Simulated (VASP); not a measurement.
# Sb2Ru: cell size against the level of theory, part 2 of 3

Aim: relax Sb2Ru at several levels and hold each cell against experiment. The start is a cell from a database of measured crystal structures.

VASP 6.6.1, plane waves and PAW; the level of theory is named at each step.

So far. Step 2 (Relaxation with LDA): It ends with a largest force of 0.002 eV/Å and a pressure of -0.02 GPa. The volume lies -1.6 % from that of the database's start, which holds the thermal and zero-point expansion of its experiment. The conventional cell has a = 5.927, b = 6.630 and c = 3.164 Å.

## 3. Relaxation with PBEsol

This step: PBEsol; plane waves and PAW (Sb, Ru_pv) (VASP 6.6.1).

PBEsol restores the gradient expansion of exchange and is tuned for the cells of solids.

File INCAR:

```
SYSTEM = Sb2Ru
PREC = Accurate
ENCUT = 520
EDIFF = 1E-06
NELM = 100
ISMEAR = -1
SIGMA = 0.05
LREAL = .FALSE.
ALGO = Normal
GGA = PS
NBANDS = 30
LASPH = .TRUE.
LORBIT = 11
LWAVE = .FALSE.
LCHARG = .FALSE.
KPAR = 4
IBRION = 2
NSW = 60
ISIF = 3
EDIFFG = -0.01
```

File POSCAR:

```
Sb2Ru
1.0
    5.9514000000      0.0000000000      0.0000000000
    0.0000000000      6.6743000000      0.0000000000
    0.0000000000      0.0000000000      3.1790000000
Sb Ru
4 2
Direct
    0.1812000000      0.3590000000      0.0000000000
    0.8188000000      0.6410000000      0.0000000000
    0.6812000000      0.1410000000      0.5000000000
    0.3188000000      0.8590000000      0.5000000000
    0.0000000000      0.0000000000      0.0000000000
    0.5000000000      0.5000000000      0.5000000000
```

File KPOINTS:

```
Automatic mesh
0
Gamma
5 4 8
0 0 0
```

PAW data sets: Sb and Ru_pv (PBE family, release 64).

The run is started by

```
> mpirun -np 4 vasp_std
```

Log:

```text
[banner, memory and clock lines left out]
running    4 mpi-ranks, on    1 nodes
 distrk:  each k-point on    1 cores,    4 groups
 distr:  one band on    1 cores,    1 groups

 POSCAR found type information on POSCAR SbRu
 POSCAR found :  2 types and       6 ions
 [... a notice as in an earlier step ...]

 LDA part: xc-table for (Slater+PW92), standard interpolation
 POSCAR, INCAR and KPOINTS ok, starting setup
 FFT: planning ... GRIDC
 FFT: planning ... GRID_SOFT
 FFT: planning ... GRID
 WAVECAR not read
 entering main loop
       N       E                     dE             d eps       ncg     rms          rms(c)
DAV:   1     0.384417197141E+03    0.38442E+03   -0.23156E+04  3164   0.143E+03
DAV:   2    -0.192428748173E+02   -0.40366E+03   -0.38823E+03  3056   0.348E+02
DAV:   3    -0.406749528139E+02   -0.21432E+02   -0.20463E+02  3408   0.750E+01
DAV:   4    -0.411430095373E+02   -0.46806E+00   -0.46671E+00  3084   0.116E+01
DAV:   5    -0.411546520155E+02   -0.11642E-01   -0.11640E-01  3750   0.202E+00    0.145E+01
DAV:   6    -0.404879726942E+02    0.66668E+00   -0.25531E+00  3034   0.121E+01    0.505E+00
DAV:   7    -0.403145350310E+02    0.17344E+00   -0.14109E+00  3118   0.826E+00    0.523E+00
DAV:   8    -0.401540726197E+02    0.16046E+00   -0.58217E-01  2924   0.592E+00    0.451E-01
DAV:   9    -0.401550270204E+02   -0.95440E-03   -0.30344E-02  3430   0.858E-01    0.341E-01
DAV:  10    -0.401542308696E+02    0.79615E-03   -0.30033E-03  3094   0.379E-01    0.964E-02
DAV:  11    -0.401542330572E+02   -0.21876E-05   -0.22520E-04  3056   0.963E-02    0.315E-02
DAV:  12    -0.401542265132E+02    0.65439E-05   -0.37118E-05  3136   0.393E-02    0.822E-03
DAV:  13    -0.401542259242E+02    0.58899E-06   -0.40769E-06  2768   0.132E-02
   1 F= -.40154226E+02 E0= -.40152739E+02  d E =-.401542E+02
 curvature:   0.00 expect dE= 0.000E+00 dE for cont linesearch  0.000E+00
 trial: gam= 0.00000 g(F)=  0.832E-02 g(S)=  0.300E-02 ort = 0.000E+00 (trialstep = 0.100E+01)
 search vector abs. value=  0.113E-01
 bond charge predicted
       N       E                     dE             d eps       ncg     rms          rms(c)
DAV:   1    -0.401964025811E+02   -0.42176E-01   -0.83054E-01  2856   0.693E+00    0.167E+00
DAV:   2    -0.401832981298E+02    0.13104E-01   -0.36205E-01  2946   0.468E+00    0.110E+00
DAV:   3    -0.401598622570E+02    0.23436E-01   -0.80969E-02  2934   0.222E+00    0.237E-01
DAV:   4    -0.401592860777E+02    0.57618E-03   -0.67541E-03  3074   0.403E-01    0.879E-02
DAV:   5    -0.401592046833E+02    0.81394E-04   -0.56542E-04  3128   0.175E-01    0.674E-02
DAV:   6    -0.401592246495E+02   -0.19966E-04   -0.61252E-05  3238   0.522E-02    0.913E-03
DAV:   7    -0.401592250290E+02   -0.37943E-06   -0.68557E-06  2780   0.189E-02
   2 F= -.40159225E+02 E0= -.40157645E+02  d E =-.499910E-02
[...]
3 F= -.40159292E+02 E0= -.40157723E+02  d E =-.506645E-02
[...]
4 F= -.40160285E+02 E0= -.40158731E+02  d E =-.992703E-03
[...]
5 F= -.40160804E+02 E0= -.40159245E+02  d E =-.151127E-02
[...]
6 F= -.40160804E+02 E0= -.40159245E+02  d E =-.151136E-02
[...]
7 F= -.40160913E+02 E0= -.40159366E+02  d E =-.108939E-03
 trial-energy change:   -0.000109  1 .order   -0.000109   -0.000308    0.000090
 step:   0.7034(harm=  0.7034)  dis= 0.00064  next Energy=   -40.160923 (dE=-0.119E-03)
 bond charge predicted
       N       E                     dE             d eps       ncg     rms          rms(c)
DAV:   1    -0.401609637965E+02   -0.51426E-04   -0.14503E-03  2754   0.245E-01    0.423E-02
DAV:   2    -0.401609372203E+02    0.26576E-04   -0.12092E-04  3002   0.867E-02    0.221E-02
DAV:   3    -0.401609276559E+02    0.95645E-05   -0.33338E-05  3080   0.442E-02    0.118E-02
DAV:   4    -0.401609245427E+02    0.31132E-05   -0.10368E-05  3122   0.215E-02    0.279E-03
DAV:   5    -0.401609245355E+02    0.71586E-08   -0.71229E-07  1426   0.543E-03
   8 F= -.40160925E+02 E0= -.40159375E+02  d E =-.120793E-03
 curvature:  -0.38 expect dE=-0.140E-04 dE for cont linesearch -0.240E-07
 trial: gam= 0.12248 g(F)=  0.803E-05 g(S)=  0.285E-04 ort =-0.481E-05 (trialstep = 0.867E+00)
 search vector abs. value=  0.409E-04
 reached required accuracy - stopping structural energy minimisation
```

It took 1.8 min on 4 MPI ranks of Intel Xeon 6975P-C (Granite Rapids), shared host; peak memory 1.4 GiB; 7.2 min of CPU time.

Parts of OUTCAR (step 3):

```text
 Found     45 irreducible k-points:

   NELECT =      48.0000    total number of electrons

 E-fermi :   9.5522

 k-point     1 :       0.0000    0.0000    0.0000
  band No.  band energies     occupation
    ...
     20       7.8129      2.00000
     21       8.3628      2.00000
     22       8.8511      2.00000
     23       8.8530      2.00000
     24       8.8864      2.00000
     25      11.2765      0.00000
     26      11.9960      0.00000
     27      13.0130      0.00000
     28      13.4801      0.00000
     29      14.2707      0.00000
    ...

 k-point     2 :       0.2000    0.0000    0.0000
  band No.  band energies     occupation
    ...
     20       7.7979      2.00000
     21       8.7542      2.00000
     22       8.7678      2.00000
     23       8.8211      2.00000
     24       8.8614      2.00000
     25      11.4192      0.00000
     26      12.3318      0.00000
     27      12.7597      0.00000
     28      13.1585      0.00000
     29      14.4705      0.00000
    ...

  Total       -0.0231524     -0.0176851      0.0519366     -0.0000000      0.0000000      0.0000000
  in kB       -0.2944059     -0.2248836      0.6604256     -0.0000000      0.0000000      0.0000000
  external PRESSURE =       0.0470454 kB  Pullay stress =       0.0000000 kB

  energy-cutoff  :      520.00
  volume of cell :      126.00
      direct lattice vectors                 reciprocal lattice vectors
     5.957410924  0.000000000  0.000000000     0.167858154  0.000000000  0.000000000
    -0.000000000  6.661676898  0.000000000     0.000000000  0.150112354  0.000000000
     0.000000000  0.000000000  3.174822752     0.000000000  0.000000000  0.314978214

 POSITION                                       TOTAL-FORCE (eV/Angst)
 -----------------------------------------------------------------------------------
      1.08695      2.37894      3.17482        -0.003947     -0.005100     -0.000000
      4.87046      4.28274      0.00000         0.003947      0.005100      0.000000
      4.06565      0.95190      1.58741        -0.003947      0.005100     -0.000000
      1.89176      5.70977      1.58741         0.003947     -0.005100      0.000000
      0.00000      0.00000      0.00000         0.000000      0.000000      0.000000
      2.97871      3.33084      1.58741        -0.000000      0.000000      0.000000
 -----------------------------------------------------------------------------------
    total drift:                                0.000000     -0.000000     -0.000000

  FREE ENERGIE OF THE ION-ELECTRON SYSTEM (eV)
  ---------------------------------------------------
  free  energy   TOTEN  =       -40.1609245355 eV

  energy  without entropy=      -40.1578263816  energy(sigma->0) =      -40.15937546

 total charge
# of ion       s       p       d       tot
------------------------------------------
    1        1.145   1.238   0.071   2.454
    2        1.145   1.238   0.071   2.454
    3        1.145   1.238   0.071   2.454
    4        1.145   1.238   0.071   2.454
    5        0.308   6.256   6.169  12.732
    6        0.308   6.256   6.169  12.732
--------------------------------------------------
tot          5.197  17.462  12.622  35.282

[... 9 parts as in an earlier step ...]

[... 5 further parts left out ...]
```

CONTCAR:

```
Sb2Ru
   1.00000000000000
     5.9574109244792792    0.0000000000000000    0.0000000000000000
    -0.0000000000000000    6.6616768976593370    0.0000000000000000
     0.0000000000000000    0.0000000000000000    3.1748227518659151
  Sb              Ru
     4     2
Direct
     0.1824530737855437    0.3571077180436928    1.0000000000000000
     0.8175469262144562    0.6428922819563072    0.0000000000000000
     0.6824530737855438    0.1428922819563072    0.5000000000000000
     0.3175469262144563    0.8571077180436928    0.5000000000000000
     0.0000000000000000    0.0000000000000000    0.0000000000000000
     0.5000000000000000    0.5000000000000000    0.5000000000000000
```

The PAW data sets were made with PBE, which is usual practice but a small mismatch for other functionals.

The steps of the relaxation:

| step | energy less that of the first step (eV) | largest force (eV/Å) | pressure (GPa) | volume (Å³) |
| --- | --- | --- | --- | --- |
| 1 | 0.0000 | 0.2077 | -0.33 | 126.27 |
| 2 | -0.0050 | 0.0593 | 0.57 | 125.47 |
| 3 | -0.0051 | 0.0745 | 0.48 | 125.56 |
| 4 | -0.0061 | 0.0282 | -0.36 | 126.32 |
| 5 | -0.0066 | 0.0148 | -0.05 | 126.03 |
| 6 | -0.0066 | 0.0139 | -0.05 | 126.04 |
| 7 | -0.0067 | 0.0105 | 0.02 | 125.98 |
| 8 | -0.0067 | 0.0064 | 0.00 | 126.00 |

| conventional cell, symmetrised | before | after | change |
| --- | --- | --- | --- |
| a (Å) | 5.951 | 5.957 | +0.1 % |
| b (Å) | 6.674 | 6.662 | -0.2 % |
| c (Å) | 3.179 | 3.175 | -0.1 % |
| volume (Å³/atom) | 21.05 | 21.00 | -0.2 % |

The atoms that moved most (Å, as changes of fractional coordinates times the final cell):

| atom | dx | dy | dz | length |
| --- | --- | --- | --- | --- |
| Sb3 | 0.007 | 0.013 | 0.000 | 0.015 |
| Sb1 | 0.007 | -0.013 | 0.000 | 0.015 |
| Sb2 | -0.007 | 0.013 | 0.000 | 0.015 |
| Sb4 | -0.007 | -0.013 | 0.000 | 0.015 |

Final coordinates:

```
Sb Ru
1.0
     5.95741    0.00000    0.00000
     0.00000    6.66168    0.00000
     0.00000    0.00000    3.17482
Sb Ru
4 2
Direct
  0.18245 0.35711 0.00000
  0.81755 0.64289 0.00000
  0.68245 0.14289 0.50000
  0.31755 0.85711 0.50000
  0.00000 0.00000 0.00000
  0.50000 0.50000 0.50000
```

This step gave:

```yaml
free_energy_toten: -40.16 eV
energy_at_zero_smearing: -40.16 eV
fermi_energy: 9.552 eV
pressure: 0.004705 GPa
scf_cycles_over_all_ionic_steps: 56
gap_on_the_k_mesh: 0.1168 eV
least_direct_gap_on_the_k_mesh: 0.4540 eV
```

It ends at 21.00 Å³/atom, -0.2 % from the start, with 0.00 GPa left. The conventional cell has a = 5.957, b = 6.662 and c = 3.175 Å.

## 4. Relaxation with r2SCAN

This step: r2SCAN; plane waves and PAW (Sb, Ru_pv) (VASP 6.6.1).

r2SCAN adds the kinetic-energy density, costs more than a GGA and is run with LASPH.

INCAR: that of step 3 with these lines changed.

```diff
@@ -9,5 +9,5 @@
 ALGO = Normal
-GGA = PS
+METAGGA = R2SCAN
+LASPH = .TRUE.
 NBANDS = 30
-LASPH = .TRUE.
 LORBIT = 11
```

POSCAR is that of step 3.

KPOINTS is that of step 3.

The run is started by

```
> mpirun -np 4 vasp_std
```

Log:

```text
[banner, memory and clock lines left out]
running    4 mpi-ranks, on    1 nodes
[...]
[... a notice as in an earlier step ...]

 LDA part: xc-table for (None), standard interpolation
 POSCAR, INCAR and KPOINTS ok, starting setup
[...]
entering main loop
       N       E                     dE             d eps       ncg     rms          rms(c)
DAV:   1     0.278260538003E+03    0.27826E+03   -0.24009E+04  3148   0.149E+03
DAV:   2    -0.144285061370E+03   -0.42255E+03   -0.40629E+03  3056   0.363E+02
DAV:   3    -0.166492045907E+03   -0.22207E+02   -0.21154E+02  3342   0.787E+01
DAV:   4    -0.167008861899E+03   -0.51682E+00   -0.51503E+00  3118   0.126E+01
[...]
DAV:  12    -0.155384050368E+03    0.69289E-05   -0.69793E-05  3254   0.423E-02    0.167E-02
DAV:  13    -0.155384048926E+03    0.14414E-05   -0.85167E-06  3482   0.176E-02    0.906E-03
DAV:  14    -0.155384048632E+03    0.29456E-06   -0.15802E-06  1698   0.840E-03
   1 F= -.15538405E+03 E0= -.15538357E+03  d E =-.155384E+03
[... from here on, the cycles between the ionic steps are left out ...]
   2 F= -.15535860E+03 E0= -.15535816E+03  d E =0.254517E-01
   3 F= -.15540569E+03 E0= -.15540523E+03  d E =-.216416E-01
   4 F= -.15540795E+03 E0= -.15540745E+03  d E =-.226439E-02
   5 F= -.15540817E+03 E0= -.15540765E+03  d E =-.247849E-02
   6 F= -.15540827E+03 E0= -.15540774E+03  d E =-.991071E-04
   7 F= -.15540827E+03 E0= -.15540774E+03  d E =-.100215E-03
   8 F= -.15540823E+03 E0= -.15540770E+03  d E =0.345831E-04
   9 F= -.15540827E+03 E0= -.15540775E+03  d E =-.410728E-05
[...]
reached required accuracy - stopping structural energy minimisation
```

It took 5.6 min on 4 MPI ranks; peak memory 1.4 GiB.

OUTCAR, selected parts (step 4):

```text
  Total        0.0112688     -0.0398801      0.0172488     -0.0000000      0.0000000      0.0000000
  in kB        0.1399834     -0.4953980      0.2142672     -0.0000000      0.0000000      0.0000000
  external PRESSURE =      -0.0470491 kB  Pullay stress =       0.0000000 kB

 POSITION                                       TOTAL-FORCE (eV/Angst)
 -----------------------------------------------------------------------------------
      1.09178      2.40711      0.00000         0.000490     -0.000184      0.000000
      4.88536      4.30720      0.00000        -0.000490      0.000184     -0.000000
      4.08035      0.95005      1.60690         0.000490      0.000184      0.000000
      1.89679      5.76427      1.60690        -0.000490     -0.000184     -0.000000
      0.00000      0.00000      0.00000         0.000000      0.000000      0.000000
      2.98857      3.35716      1.60690         0.000000      0.000000      0.000000
 -----------------------------------------------------------------------------------
    total drift:                                0.000000     -0.000000     -0.000000

  FREE ENERGIE OF THE ION-ELECTRON SYSTEM (eV)
  ---------------------------------------------------
  free  energy   TOTEN  =      -155.4082730641 eV

  energy  without entropy=     -155.4072183593  energy(sigma->0) =     -155.40774571

[... 2 parts as in an earlier step ...]

[... 2 further parts left out ...]
[key lines of the parts left out:]
E-fermi :   9.2850
```

Relaxation path:

| step | energy less that of the first step (eV) | largest force (eV/Å) | pressure (GPa) | volume (Å³) |
| --- | --- | --- | --- | --- |
| 1 | 0.0000 | 0.0924 | 2.69 | 126.27 |
| 2 | 0.0255 | 0.1454 | -3.73 | 132.85 |
| 3 | -0.0216 | 0.1017 | -0.07 | 128.87 |
| 4 | -0.0239 | 0.0456 | -0.02 | 128.95 |
| 5 | -0.0241 | 0.0226 | -0.02 | 128.98 |
| 6 | -0.0242 | 0.0031 | 0.03 | 128.95 |
| 7 | -0.0242 | 0.0015 | 0.06 | 128.94 |
| 8 | -0.0242 | 0.0032 | -0.10 | 129.07 |
| 9 | -0.0242 | 0.0005 | 0.00 | 128.98 |

| conventional cell, symmetrised | before | after | change |
| --- | --- | --- | --- |
| a (Å) | 5.951 | 5.977 | +0.4 % |
| b (Å) | 6.674 | 6.714 | +0.6 % |
| c (Å) | 3.179 | 3.214 | +1.1 % |
| volume (Å³/atom) | 21.05 | 21.50 | +2.1 % |

The relaxed structure:

```xyz
6
Lattice="5.9771 0.0000 0.0000 0.0000 6.7143 0.0000 0.0000 0.0000 3.2138" Properties=species:S:1:pos:R:3 pbc="T T T"
Sb    1.0918    2.4071    0.0000
Sb    4.8854    4.3072    0.0000
Sb    4.0804    0.9500    1.6069
Sb    1.8968    5.7643    1.6069
Ru    0.0000    0.0000    0.0000
Ru    2.9886    3.3572    1.6069
```

It ends at 21.50 Å³/atom, +2.1 % from the start, with 0.00 GPa left. The conventional cell has a = 5.977, b = 6.714 and c = 3.214 Å.

## 5. Relaxation with r2SCAN + rVV10

This step: r2SCAN with rVV10; plane waves and PAW (Sb, Ru_pv) (VASP 6.6.1).

LUSE_VDW switches on a nonlocal correlation term for dispersion.

INCAR: that of step 4 with these lines changed.

```diff
@@ -10,2 +10,6 @@
 METAGGA = R2SCAN
+LUSE_VDW = .TRUE.
+IVDW_NL = 2
+BPARAM = 11.95
+CPARAM = 0.0093
 LASPH = .TRUE.
```

POSCAR is that of step 4.

KPOINTS is that of step 4.

The run is started by

```
> mpirun -np 4 vasp_std
```

Log:

```text
[banner, memory and clock lines left out]
running    4 mpi-ranks, on    1 nodes
[...]
|                                                                             |
|               ----> ADVICE to this user running VASP <----                  |
|                                                                             |
|     You have switched on vdW-DFT.                                           |
|     This routine was written and supplied by Jiri Klimes. We recommend      |
|     that you carefully read and cite the following publications:            |
|       J. Klimes, D.R. Bowler, A. Michelides                                 |
|          J. Phys.: Cond Matt. 22 022201 (2010)                              |
|       J. Klimes, D.R. Bowler, A. Michelides                                 |
|          Phys. Rev. B. 83, 195131 (2011)                                    |
|     and references therein.                                                 |
|                                                                             |

[...]
DAV:  14    -0.154324320788E+03    0.40304E-06   -0.16648E-06  1698   0.873E-03
Total rVV10 correction in eV:      1.0587103    66.4521926
Total rVV10 correction in eV:      1.0587103    66.4521926
Total rVV10 correction in eV:      1.0587103    66.4521926
Total rVV10 correction in eV:      1.0587103    66.4521926
Total rVV10 correction in eV:      1.0587177    66.4521926
Total rVV10 correction in eV:      1.0587177    66.4521926
Total rVV10 correction in eV:      1.0587177    66.4521926
Total rVV10 correction in eV:      1.0587177    66.4521926
   1 F= -.15432432E+03 E0= -.15432383E+03  d E =-.154324E+03
[... from here on, the cycles between the ionic steps are left out ...]
   2 F= -.15431383E+03 E0= -.15431336E+03  d E =0.104934E-01
   3 F= -.15433346E+03 E0= -.15433298E+03  d E =-.914162E-02
   4 F= -.15433486E+03 E0= -.15433435E+03  d E =-.139483E-02
   5 F= -.15433499E+03 E0= -.15433447E+03  d E =-.153041E-02
   6 F= -.15433499E+03 E0= -.15433447E+03  d E =-.153192E-02
   7 F= -.15433499E+03 E0= -.15433447E+03  d E =-.153160E-02
   8 F= -.15433503E+03 E0= -.15433451E+03  d E =-.390774E-04
 trial-energy change:   -0.000039  1 .order   -0.000043   -0.000106    0.000020
 step:   0.7987(harm=  0.7987)  dis= 0.00069  next Energy=  -154.335039 (dE=-0.446E-04)
 reached required accuracy - stopping structural energy minimisation
```

The job ended after 8 min (4 MPI ranks; peak memory 2.2 GiB; 32 min of CPU time).

OUTCAR, selected parts (step 5):

```text
  Total        0.0064199     -0.0593605      0.0039523      0.0000000      0.0000000      0.0000000
  in kB        0.0803537     -0.7429743      0.0494677      0.0000000      0.0000000      0.0000000
  external PRESSURE =      -0.2043843 kB  Pullay stress =       0.0000000 kB

 POSITION                                       TOTAL-FORCE (eV/Angst)
 -----------------------------------------------------------------------------------
      1.08814      2.40094      0.00000         0.000054     -0.001659     -0.000000
      4.87894      4.29916      3.20177        -0.000054      0.001659      0.000000
      4.07168      0.94911      1.60089         0.000054      0.001659     -0.000000
      1.89540      5.75100      1.60089        -0.000054     -0.001659      0.000000
     -0.00000      6.70011      0.00000         0.000000      0.000000      0.000000
      2.98354      3.35005      1.60089        -0.000000      0.000000      0.000000
 -----------------------------------------------------------------------------------
    total drift:                                0.000000     -0.000000     -0.000000

  FREE ENERGIE OF THE ION-ELECTRON SYSTEM (eV)
  ---------------------------------------------------
  free  energy   TOTEN  =      -154.3350330865 eV

  energy  without entropy=     -154.3339848280  energy(sigma->0) =     -154.33450896

[... 2 parts as in an earlier step ...]

[... 2 further parts left out ...]
[key lines of the parts left out:]
E-fermi :   9.3820
```

Relaxation path:

| step | energy less that of the first step (eV) | largest force (eV/Å) | pressure (GPa) | volume (Å³) |
| --- | --- | --- | --- | --- |
| 1 | 0.0000 | 0.0976 | 1.71 | 126.27 |
| 2 | 0.0105 | 0.1023 | -2.53 | 130.43 |
| 3 | -0.0091 | 0.0883 | -0.07 | 127.93 |
| 4 | -0.0105 | 0.0358 | -0.02 | 127.97 |
| 5 | -0.0107 | 0.0115 | 0.02 | 127.98 |
| 6 | -0.0107 | 0.0135 | 0.00 | 127.98 |
| 7 | -0.0107 | 0.0150 | 0.01 | 127.98 |
| 8 | -0.0107 | 0.0017 | -0.02 | 128.01 |

| conventional cell, symmetrised | before | after | change |
| --- | --- | --- | --- |
| a (Å) | 5.951 | 5.967 | +0.3 % |
| b (Å) | 6.674 | 6.700 | +0.4 % |
| c (Å) | 3.179 | 3.202 | +0.7 % |
| volume (Å³/atom) | 21.05 | 21.33 | +1.4 % |

Final coordinates:

```xyz
6
Lattice="5.9671 0.0000 0.0000 0.0000 6.7001 0.0000 0.0000 0.0000 3.2018" Properties=species:S:1:pos:R:3 pbc="T T T"
Sb    1.0881    2.4009    0.0000
Sb    4.8789    4.2992    0.0000
Sb    4.0717    0.9491    1.6009
Sb    1.8954    5.7510    1.6009
Ru    0.0000    0.0000    0.0000
Ru    2.9835    3.3501    1.6009
```

It ends at 21.33 Å³/atom, +1.4 % from the start, with -0.02 GPa left. The conventional cell has a = 5.967, b = 6.700 and c = 3.202 Å. Against plain r2SCAN, the dispersion term moves a by -0.2 %, b by -0.2 % and c by -0.4 %.

(Part 2 of 3 ends here.)

[Lines on the potential files, build, host, timing and source positions are cut from VASP's logs without a mark.]

[Logs are printed without paths, hosts, clocks, repeated set-up lines and the standing remarks that a program may print on its own settings, such as how far it seeks lower states.]

[Hosts, paths, dates, database ids (printed as entryN), source tags and the programs' standing remarks are cut or masked in the printed files.]

[A measured line is paired with the nearest computed mode of its activity, which favours agreement.]

[In band tables of VASP the shares of atoms and orbitals are scaled to a sum of 1 inside the atoms' spheres.]
